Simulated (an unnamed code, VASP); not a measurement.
## CdS (Greenockite) in two plane-wave programs

Wanted: the spread between two codes on one cell, functional and k mesh. The cell is taken from a series of runs on this material, whose earlier steps may have relaxed, scaled, displaced or heated it; both programs get it as it stands.

Program: the unnamed code. Level of theory: plane waves, with VASP 6.6.1 beside it; PBE. Results are calculated unless marked as measured.

**1. Set-up**

Symmetry: P6_3mc, No. 186, hexagonal system. Conventional cell: a = 4.197 Å, b = 4.197 Å, c = 6.828 Å, α = 90.00°, β = 90.00°, γ = 120.00°. Cd has 4 S at 2.57 Å nearest. S has 4 Cd at 2.57 Å nearest. Farther neighbours and most contacts between anions are not listed.

Structure file:

```
Cd S
1.0
     4.19650    0.00000    0.00000
    -2.09825    3.63428    0.00000
     0.00000    0.00000    6.82771
Cd S
2 2
Direct
  0.33333 0.66667 0.99919
  0.66667 0.33333 0.49919
  0.33333 0.66667 0.37581
  0.66667 0.33333 0.87581
```

**2. VASP: relaxation of cell and atoms, PBE**

The relaxed volume is the usual yardstick between codes: in a stiff, nearly cubic crystal its relative difference is about their pressure difference at one cell divided by the bulk modulus.

Lines of VASP's logs that name or quote its potential files are left out.

INCAR reads:

```
PREC = Accurate
ENCUT = 600
EDIFF = 1E-7
ISMEAR = 0
SIGMA = 0.01
LREAL = F
LASPH = T
NELM = 60
ALGO = Normal
ISIF = 3
LWAVE = F
LCHARG = F
GGA = PE
IBRION = 2
NSW = 80
EDIFFG = -0.001
```

POSCAR reads:

```
CdS
1.0
    4.1965029575      0.0000000000      0.0000000000
   -2.0982514787      3.6342781682      0.0000000000
    0.0000000000      0.0000000000      6.8277084391
Cd S
2 2
Direct
    0.3333333333      0.6666666667     -0.0008092616
    0.6666666667      0.3333333333      0.4991907384
    0.3333333333      0.6666666667      0.3758092616
    0.6666666667      0.3333333333      0.8758092616
```

KPOINTS reads:

```
regular mesh
0
Gamma
  9 9 4
```

The projector-augmented-wave data sets are Cd and S (PBE family, release 64).

On the command line:

```sh
$ mpirun -np 1 vasp_std > vasp.out
```

Numbers of over 12 decimals in the logs are rounded to 6 here.

The log of the run:

```text
[banner, memory and clock lines left out]
POSCAR found type information on POSCAR CdS
 POSCAR found :  2 types and       4 ions
 LDA part: xc-table for (Slater+PW92), standard interpolation
 POSCAR, INCAR and KPOINTS ok, starting setup
 FFT: planning ... GRIDC
 FFT: planning ... GRID_SOFT
 FFT: planning ... GRID
 WAVECAR not read
 entering main loop
N       E                     dE             d eps       ncg     rms          rms(c)
DAV:   1     0.269047770996E+03    0.26905E+03   -0.19104E+04  1584   0.167E+03
DAV:   2     0.261331192146E+01   -0.26643E+03   -0.26003E+03  1746   0.377E+02
DAV:   3    -0.132003300629E+02   -0.15814E+02   -0.15742E+02  1908   0.900E+01
DAV:   4    -0.133980569505E+02   -0.19773E+00   -0.19751E+00  1848   0.100E+01
DAV:   5    -0.134013384827E+02   -0.32815E-02   -0.32813E-02  1944   0.127E+00    0.103E+01
DAV:   6    -0.123186654432E+02    0.10827E+01   -0.26309E+00  2064   0.164E+01    0.830E+00
DAV:   7    -0.123026067353E+02    0.16059E-01   -0.77758E-01  1824   0.515E+00    0.399E+00
DAV:   8    -0.123011581421E+02    0.14486E-02   -0.10775E-01  1874   0.352E+00    0.499E-01
DAV:   9    -0.122988180448E+02    0.23401E-02   -0.22489E-02  1982   0.189E+00    0.150E-01
DAV:  10    -0.122990660586E+02   -0.24801E-03   -0.16609E-03  1826   0.419E-01    0.113E-01
DAV:  11    -0.122991853048E+02   -0.11925E-03   -0.24291E-04  1884   0.115E-01    0.106E-01
DAV:  12    -0.122992298974E+02   -0.44593E-04   -0.20428E-04  1740   0.828E-02    0.220E-02
DAV:  13    -0.122992284109E+02    0.14865E-05   -0.15066E-05  1914   0.306E-02    0.590E-03
DAV:  14    -0.122992297727E+02   -0.13618E-05   -0.18478E-06  1722   0.790E-03    0.857E-03
DAV:  15    -0.122992291251E+02    0.64762E-06   -0.11332E-06  1832   0.719E-03    0.394E-03
DAV:  16    -0.122992290412E+02    0.83932E-07   -0.29308E-07  1658   0.296E-03
   1 F= -.12299229E+02 E0= -.12299229E+02  d E =-.122992E+02
       N       E                     dE             d eps       ncg     rms          rms(c)
DAV:   1    -0.123128785978E+02   -0.13649E-01   -0.29601E-01  1668   0.605E+00    0.895E-01
DAV:   2    -0.123010941215E+02    0.11784E-01   -0.31632E-02  1674   0.231E+00    0.305E-01
DAV:   3    -0.122998486323E+02    0.12455E-02   -0.37842E-03  1734   0.560E-01    0.266E-01
DAV:   4    -0.122996761708E+02    0.17246E-03   -0.19250E-04  1620   0.118E-01    0.646E-02
DAV:   5    -0.122996310475E+02    0.45123E-04   -0.13149E-04  1950   0.132E-01    0.169E-02
DAV:   6    -0.122996307831E+02    0.26441E-06   -0.12150E-05  1638   0.345E-02    0.665E-03
DAV:   7    -0.122996307938E+02   -0.10742E-07   -0.12632E-07  1336   0.267E-03
   2 F= -.12299631E+02 E0= -.12299631E+02  d E =-.401753E-03
       N       E                     dE             d eps       ncg     rms          rms(c)
DAV:   1    -0.123002263982E+02   -0.59562E-03   -0.12612E-02  1668   0.124E+00    0.183E-01
DAV:   2    -0.122997128711E+02    0.51353E-03   -0.13696E-03  1680   0.480E-01    0.622E-02
DAV:   3    -0.122996618172E+02    0.51054E-04   -0.16504E-04  1692   0.116E-01    0.538E-02
DAV:   4    -0.122996610176E+02    0.79957E-06   -0.81575E-06  1632   0.254E-02    0.130E-02
DAV:   5    -0.122996614609E+02   -0.44325E-06   -0.57610E-06  1926   0.276E-02    0.386E-03
DAV:   6    -0.122996619256E+02   -0.46477E-06   -0.54474E-07  1620   0.731E-03    0.138E-03
DAV:   7    -0.122996619192E+02    0.64742E-08   -0.45830E-09   804   0.529E-04
   3 F= -.12299662E+02 E0= -.12299662E+02  d E =-.432878E-03
[... lines that VASP prints between these steps are left out, but for these:]
 reached required accuracy - stopping structural energy minimisation
```

OUTCAR, selected parts (step 2):

```text
 ion  position               nearest neighbor table
   1  0.333  0.667  0.999-   4 2.57   4 2.57   4 2.57   3 2.57
   2  0.667  0.333  0.499-   3 2.57   3 2.57   3 2.57   4 2.57
   3  0.333  0.667  0.376-   2 2.57   2 2.57   2 2.57   1 2.57
   4  0.667  0.333  0.876-   1 2.57   1 2.57   1 2.57   2 2.57

----------------------------------------------------------------------------------------

  volume of cell :     104.1312

  direct lattice vectors                    reciprocal lattice vectors
     4.196502957  0.000000000  0.000000000     0.238293648  0.137578902  0.000000000
    -2.098251479  3.634278168  0.000000000     0.000000000  0.275157804  0.000000000
     0.000000000  0.000000000  6.827708439     0.000000000  0.000000000  0.146462024

 Following reciprocal coordinates:
            Coordinates               Weight
  0.000000  0.000000  0.000000      1.000000
  0.111111 -0.000000  0.000000      6.000000
  0.222222 -0.000000  0.000000      6.000000
  0.333333 -0.000000  0.000000      6.000000
  0.444444 -0.000000  0.000000      6.000000
  0.111111  0.111111  0.000000      6.000000
  0.222222  0.111111  0.000000     12.000000
  0.333333  0.111111  0.000000     12.000000
  0.444444  0.111111  0.000000      6.000000
  0.222222  0.222222  0.000000      6.000000
  0.333333  0.222222  0.000000     12.000000
  0.333333  0.333333  0.000000      2.000000
  0.000000  0.000000  0.250000      2.000000
  0.111111 -0.000000  0.250000     12.000000
  0.222222 -0.000000  0.250000     12.000000
  0.333333 -0.000000  0.250000     12.000000
  0.444444 -0.000000  0.250000     12.000000
  0.111111  0.111111  0.250000     12.000000
  0.222222  0.111111  0.250000     24.000000
  0.333333  0.111111  0.250000     24.000000
[...]
19       3.8391      0.00000
     20       4.7834      0.00000
     21       6.4380      0.00000
     22       6.7545      0.00000

 k-point    16 :       0.3333   -0.0000    0.2500
  band No.  band energies     occupation
      1     -10.8866      2.00000
      2     -10.7351      2.00000
      3      -6.5798      2.00000
      4      -6.5533      2.00000
      5      -6.4898      2.00000
      6      -6.4603      2.00000
      7      -6.3708      2.00000
      8      -6.3316      2.00000
      9      -6.2583      2.00000
     10      -6.2096      2.00000
     11      -6.2005      2.00000
     12      -5.8774      2.00000
     13      -2.7464      2.00000
     14      -2.0362      2.00000
     15      -1.2117      2.00000
     16      -0.4790      2.00000
     17       0.1224      2.00000
     18       0.1983      2.00000
     19       4.1088      0.00000
     20       4.9130      0.00000
     21       6.2977      0.00000
     22       6.5809      0.00000

 k-point    17 :       0.4444   -0.0000    0.2500
  band No.  band energies     occupation
      1     -10.8046      2.00000
      2     -10.7092      2.00000
      3      -6.5718      2.00000
      4      -6.5348      2.00000
      5      -6.4630      2.00000
      6      -6.4234      2.00000
      7      -6.3655      2.00000
      8      -6.3024      2.00000
      9      -6.2361      2.00000
     10      -6.2004      2.00000
     11      -5.9989      2.00000
     12      -5.8322      2.00000
     13      -3.0482      2.00000
     14      -2.6003      2.00000
     15      -1.1290      2.00000
     16      -0.6733      2.00000
     17      -0.0959      2.00000
     18       0.0404      2.00000
     19       4.1527      0.00000
     20       4.7825      0.00000
     21       6.3614      0.00000
     22       6.4585      0.00000

 k-point    18 :       0.1111    0.1111    0.2500
  band No.  band energies     occupation
      1     -11.0292      2.00000
      2     -10.8023      2.00000
      3      -6.6081      2.00000
      4      -6.6043      2.00000
      5      -6.5509      2.00000
      6      -6.5462      2.00000
      7      -6.5152      2.00000
      8      -6.2996      2.00000
      9      -6.2905      2.00000
     10      -6.2716      2.00000
     11      -6.2206      2.00000
     12      -6.0150      2.00000
     13      -2.5630      2.00000
     14      -0.9416      2.00000
     15      -0.6680      2.00000
     16      -0.1188      2.00000
     17       0.4093      2.00000
     18       0.4580      2.00000
     19       3.7407      0.00000
     20       4.7078      0.00000
     21       6.5617      0.00000
     22       6.8318      0.00000

 [... further k-points ...]

------------------------ aborting loop because EDIFF is reached ----------------------------------------

  FORCE on cell =-STRESS in cart. coord.  units (eV):
  Direction    XX          YY          ZZ          XY          YZ          ZX
  --------------------------------------------------------------------------------------
  augment    29.82994    29.82994    29.85141     0.00001    -0.00000     0.00000
  -------------------------------------------------------------------------------------
  Total       -0.0027504     -0.0027504      0.0021716     -0.0000000     -0.0000000      0.0000000
  in kB       -0.0421070     -0.0421070      0.0332459     -0.0000000     -0.0000000      0.0000000
  external PRESSURE =      -0.0169894 kB  Pullay stress =       0.0000000 kB

 VOLUME and BASIS-vectors are now :
 -----------------------------------------------------------------------------
  energy-cutoff  :      600.00
  volume of cell :      104.65
      direct lattice vectors                 reciprocal lattice vectors
     4.203414397  0.000000000  0.000000000     0.237901835  0.137352689 -0.000000000
    -2.101707198  3.640263650 -0.000000000    -0.000000000  0.274705377  0.000000000
     0.000000000  0.000000000  6.839473989    -0.000000000  0.000000000  0.146210074

 POSITION                                       TOTAL-FORCE (eV/Angst)
 -----------------------------------------------------------------------------------
     -0.00000      2.42684      6.83396         0.000000     -0.000000      0.000498
      2.10171      1.21342      3.41422         0.000000      0.000000      0.000498
     -0.00000      2.42684      2.57032        -0.000000      0.000000     -0.000498
      2.10171      1.21342      5.99006        -0.000000     -0.000000     -0.000498
 -----------------------------------------------------------------------------------
    total drift:                               -0.000000     -0.000000     -0.000497

  FREE ENERGIE OF THE ION-ELECTRON SYSTEM (eV)
  ---------------------------------------------------
  free  energy   TOTEN  =       -12.2996619192 eV

  energy  without entropy=      -12.2996619192  energy(sigma->0) =      -12.29966192

 reached required accuracy - stopping structural energy minimisation

[... 6 further parts left out ...]
```

**3. The unnamed code: relaxation of cell and atoms, PBE**

Unnamed-code runs on norm-conserving files, of PseudoDojo where its log says so.

The same cell, functional and mesh now go to the unnamed code, which takes its cutoff from its data sets.

input.yaml reads:

```yaml
crystal:
  lattice:
    - [4.1965029575, 0.0, 0.0]
    - [-2.0982514787, 3.6342781682, 0.0]
    - [0.0, 0.0, 6.8277084391]
  atoms:
    - { symbol: Cd, position: [0.3333333333, 0.6666666667, -0.0008092616] }
    - { symbol: Cd, position: [0.6666666667, 0.3333333333, 0.4991907384] }
    - { symbol: S, position: [0.3333333333, 0.6666666667, 0.3758092616] }
    - { symbol: S, position: [0.6666666667, 0.3333333333, 0.8758092616] }
kpoints:
  mp_grid: { grid: [9, 9, 4] }
hamiltonian:
  xc: pbe
  pseudopotentials: { kind: nc, accuracy: standard }
scf:
  occupations: { method: fixed }
output:
  forces: true
  stress: true
  eigenvalues: true
relax:
  adjacent_minimum: "off"
  f_tol: 0.001
  max_steps: 60
  cell: { stress_tol: 0.01 }
```

On the command line:

```sh
$ dft run input.yaml --threads 8 --pin off --max-ram 15360MiB --backend cpu --events-out ev --progress --plain --runs-dir out
```

The log of the run:

```text
Engine: dft, x86_64-unknown-linux-gnu
Pseudopotentials: kind: nc
Pseudopotential: Cd, nc, valence charge 20, recommended cutoff 1387.780699 eV (normal), Cd.nc.paw (PseudoDojo's, or run here from an input of PseudoDojo's; its table is named by hamiltonian.pseudopotentials.accuracy)
Pseudopotential: S, nc, valence charge 6, recommended cutoff 770 eV (normal), S.nc.paw (PseudoDojo's, or run here from an input of PseudoDojo's; its table is named by hamiltonian.pseudopotentials.accuracy)
Functional definition: PBE
  parameter kappa = 0.804
  parameter beta = 0.066725
  exchange = pbe_x(kappa = kappa, mu = beta*pi^2/3)
  correlation = pbe_c(beta = beta)
Crystal: 4 atoms, lattice volume = 104.131 Å³
Basis set: ecut = 1387.780699 eV, 12275 PW (Γ), exchange–correlation on 108×108×180 points (8 copies of the dense FFT grid, shifted against one another)
Bands: 32, of which v1, the nominal top of the filled ones, is band 26 counted from 1 (25 counted from 0)
Symmetry: 12 space group operations
Space group: P63mc (ITA 186), of the structure as read, at distance tolerance 4.7e-5 Å
k-points: 36 of 324 (time reversal used)
Non-local potential: Cd, projectors of the file, l = 0: 2, l = 1: 2, l = 2: 2
Non-local potential: S, projectors of the file, l = 0: 2, l = 1: 2, l = 2: 2
Initial density: superposition of atomic densities (chi_scale 0.1, normalization cell, long waves kept (reshape's long-wave potential 0.00 eV rms))
Initial wavefunctions: pseudopotential atomic-orbital guess
Functional: x = pbe(κ = 0.804, μ = 0.219515), c = pbe(β = 0.066725)
SCF iter   1: F=—  HF=-10143.812469 eV  |F-HF|=—  |Δ(HF+E_count)|=         —  Δρ=3.34e-2  dr2=8.43e-1  ethr=3.10e-3  ⟨swp⟩=6.0  Hψ=4702  notcnv=0  defer=92
preconditioner: auto → Resta (q_TF=auto, 2.430 Å⁻¹)  ε∞=4.5  [insulator: Δε(μ)=1.307 eV  Ē_g=11.732 eV  n_scr=22 (ndim 8)  ℏωp=21.8 eV  f_vac=0.086  ε∞_Penn≈4.5]
SCF iter   2: F=—  HF=-10143.629507 eV  |F-HF|=—  |Δ(HF+E_count)|=   1.83e-1  Δρ=1.39e-2  dr2=1.65e-1  ethr=1.62e-3  ⟨swp⟩=2.6  Hψ=2181  notcnv=0  defer=143
SCF iter   3: F=—  HF=-10143.615563 eV  |F-HF|=—  |Δ(HF+E_count)|=   1.39e-2  Δρ=4.42e-3  dr2=1.97e-2  ethr=3.16e-4  ⟨swp⟩=2.0  Hψ=1335  notcnv=0  defer=143
SCF iter   4: F=—  HF=-10143.619697 eV  |F-HF|=—  |Δ(HF+E_count)|=   4.13e-3  Δρ=1.12e-3  dr2=1.28e-3  ethr=3.79e-5  ⟨swp⟩=2.3  Hψ=2029  notcnv=0  defer=143
SCF iter   5: F=—  HF=-10143.620990 eV  |F-HF|=—  |Δ(HF+E_count)|=   1.29e-3  Δρ=3.60e-4  dr2=1.74e-4  ethr=2.46e-6  ⟨swp⟩=2.2  Hψ=2027  notcnv=0  defer=143
SCF iter   6: F=—  HF=-10143.621410 eV  |F-HF|=—  |Δ(HF+E_count)|=   4.20e-4  Δρ=6.90e-5  dr2=4.48e-6  ethr=3.35e-7  ⟨swp⟩=2.0  Hψ=1822  notcnv=0  defer=143
SCF iter   7: F=—  HF=-10143.621258 eV  |F-HF|=—  |Δ(HF+E_count)|=   1.52e-4  Δρ=1.57e-5  dr2=2.81e-7  ethr=8.62e-9  ⟨swp⟩=2.0  Hψ=1951  notcnv=0  defer=119
SCF iter   8: F=-10143.621259 eV  HF=-10143.621259 eV  |F-HF|=4.24e-8  |Δ(HF+E_count)|=   8.38e-7  Δρ=3.56e-6  dr2=1.81e-8  ethr=1.92e-10  ⟨swp⟩=14.6  Hψ=8344  notcnv=0
SCF 1 converged in 8 iterations: F = -10143.621259 eV  dr2 = 1.81e-8
relax step   1: F+E_penalty+E_count = -10143.62125907 eV  Δ(F+E_penalty+E_count) = +0.000e0 eV  max|allowed force component| = 2.347e-5 eV/Å  Δτ_max = 0.0000 Å  P = +0.044 GPa  Ω = 104.131 Å³  (8 SCF iters, dr2 threshold 1.00e-7 eV, accepted)
[...]
relax step   2: F+E_penalty+E_count = -10143.62124985 eV  Δ(F+E_penalty+E_count) = +9.223e-6 eV  max|allowed force component| = 5.841e-5 eV/Å  Δτ_max = 0.0001 Å  P = -0.004 GPa  Ω = 104.222 Å³  energy of the carried Pulay correction = -2.088e-5 eV  (4 SCF iters, dr2 threshold 5.89e-9 eV, accepted)
[...]
relax step   3: F+E_penalty+E_count = -10143.62127117 eV  Δ(F+E_penalty+E_count) = -2.132e-5 eV  max|allowed force component| = 6.721e-5 eV/Å  Δτ_max = 0.0000 Å  P = -0.003 GPa  Ω = 104.222 Å³  stress off target by 3.00e-3 GPa  SCF on the basis re-selected at this cell (its energy is not comparable with the rows above)  (7 SCF iters)
basis re-selected at this cell: Δ(F+E_penalty+E_count) = -2.132e-5 eV, ΔP = +0.001 GPa vs the last step (what re-selecting the basis moved, of the pressure what is left beyond the Pulay correction that the steps carried, after the strain that the cell walked since its last selection, with what the two solves' SCF thresholds leave and, on support functions, any second-order correction that the steps lacked; it is no m [...]
SCF converged after 7 iterations
Free energy (F): -10143.621271 eV
Harris-Foulkes:  -10143.621271 eV  (|F-HF|=9.09e-12)
Internal energy: -10143.621271 eV  (E = F + TS)
E sigma→0 (E₀):  -10143.621271 eV
Fermi energy:    6.301230 eV
--- Per-component energies (eV) ---
  E_band       = -1039.334960
  E_kinetic    = 3557.056929
  E_local      = -10816.348722  (includes V_loc(G=0)·N_el)
  E_nonlocal   = 312.044710
  E_hartree    = 3610.489162
  E_xc         = -1489.578541
  E_vxc        = -1313.066230  (∫ρ·V_xc dr)
  E_ewald      = -5317.284809
  E_smearing   = -0.000000  (= −TS)
  E_closure    = -0.000000  (closes the sum)
  Σ components = -10143.621271   (vs F -10143.621271, Δ=0.00e0)
--- Forces (eV/Å), atoms counted from 1 ---
  atom   1  Cd     0.00000000    -0.00000000     0.00006720
  atom   2  Cd    -0.00000000    -0.00000000     0.00006720
  atom   3  S      0.00000000    -0.00000000    -0.00006721
  atom   4  S     -0.00000000     0.00000000    -0.00006721
  max |Σ_I F_I| component: 3.23e-8 eV/Å
--- Stress (GPa, compression-positive) ---
       -0.002997      -0.000000      -0.000000
        0.000000      -0.002997       0.000000
       -0.000000       0.000000      -0.002579
  P = ⅓ Tr σ = -0.0029 GPa (-0.029 kbar)
--- Band table (eV; the first three rows and the last of 36) ---
  k-point 0: bands = [... 22 lower, 5.6101, 6.2632, 6.3012, 6.3012, 7.4115, 9.0368, 12.7753, 12.7753, ... 2 higher]
  k-point 1: bands = [... 22 lower, 5.7058, 5.7058, 6.1941, 6.1941, 8.2884, 9.1033, 12.5873, 12.8443, ... 2 higher]
  k-point 2: bands = [... 22 lower, 5.9443, 5.9443, 5.9443, 5.9443, 9.0551, 9.0551, 12.4200, 12.4200, ... 2 higher]
  k-point 35: bands = [... 22 lower, 4.0670, 4.0670, 5.2779, 5.2779, 10.6039, 10.6039, 12.4070, 12.4070, ... 2 higher]
--- Relaxed structure (2 steps of the walk, 2 accepted, 1 SCFs on fresh bases) ---
  F+E_penalty+E_count = -10143.62127117 eV   max|allowed force component| = 6.721e-5 eV/Å   (the final SCF, on the basis selected at the relaxed cell)
  cell:  # Å, volume = 104.2224 Å³
    - [4.197558, -2.88747572673805e-11, -4.861619586239769e-19]
    - [-2.098779, 3.635192, 2.1266435863187297e-19]
    - [-7.909852897301312e-19, 0, 6.830256]
  atoms:
    - { symbol: Cd, position: [0.333333, 0.666667, -0.000798501] }
    - { symbol: Cd, position: [0.666667, 0.333333, 0.499201] }
    - { symbol: S, position: [0.333333, 0.666667, 0.375799] }
    - { symbol: S, position: [0.666667, 0.333333, 0.875799] }
```

Elapsed: 34 s, on 8 threads of Intel Xeon at 2.70GHz, shared host; peak memory 1.4 GiB.

In the SCF lines HF is the Harris–Foulkes energy and dr2 the Hartree energy of the density residual, in eV; the loop may stop once dr2 is under the threshold and the program's other checks hold. Hψ counts applications of the Hamiltonian.

**4. Side by side**

Known differences besides the potentials themselves: fixed occupations in the unnamed code, narrow Gaussian smearing in VASP; the data sets hold 52 valence electrons in the unnamed code (on norm-conserving files, of PseudoDojo where its log says so) and 36 in VASP; the cutoff is 1387.78 eV in the unnamed code and 600 eV in VASP; the unnamed code adds a Pulay correction to the stress that steers its cell, VASP none. Total energies have different zeros and are not compared.

Both answers:

```tsv
quantity	unnamed code	VASP	difference
volume (Å³)	104.22	104.65	-0.41 %
edge a after relaxation, in the typed setting (Å)	4.198	4.203	-0.14 %
edge c after relaxation, in the typed setting (Å)	6.830	6.840	-0.13 %
```

**5. What came out**

| Quantity | Value |
| --- | --- |
| difference in volume (relaxation of cell and atoms, PBE) | -0.41 % |

In words: The difference in volume is -0.41 % (relaxation of cell and atoms, PBE), within the 1.2 % picked in this series as the mark of a large difference, as far as the stopping tolerances let one tell. The data sets hold unlike numbers of valence electrons (52 in the unnamed code and 36 in VASP), so part of the differences may come from the potentials. Such differences can come from data sets, numerical settings and the points named under the comparisons, not from the functional's error against experiment.

[Lines on the potential files, build, host, timing and source positions are cut from VASP's logs without a mark.]

[Logs are printed without paths, hosts, clocks, repeated set-up lines and the standing remarks that a program may print on its own settings, such as how far it seeks lower states.]

[Hosts, paths, dates, database ids (printed as entryN), source tags and the programs' standing remarks are cut or masked in the printed files.]

[VASP runs that did not converge can be left out without a line of their own.]
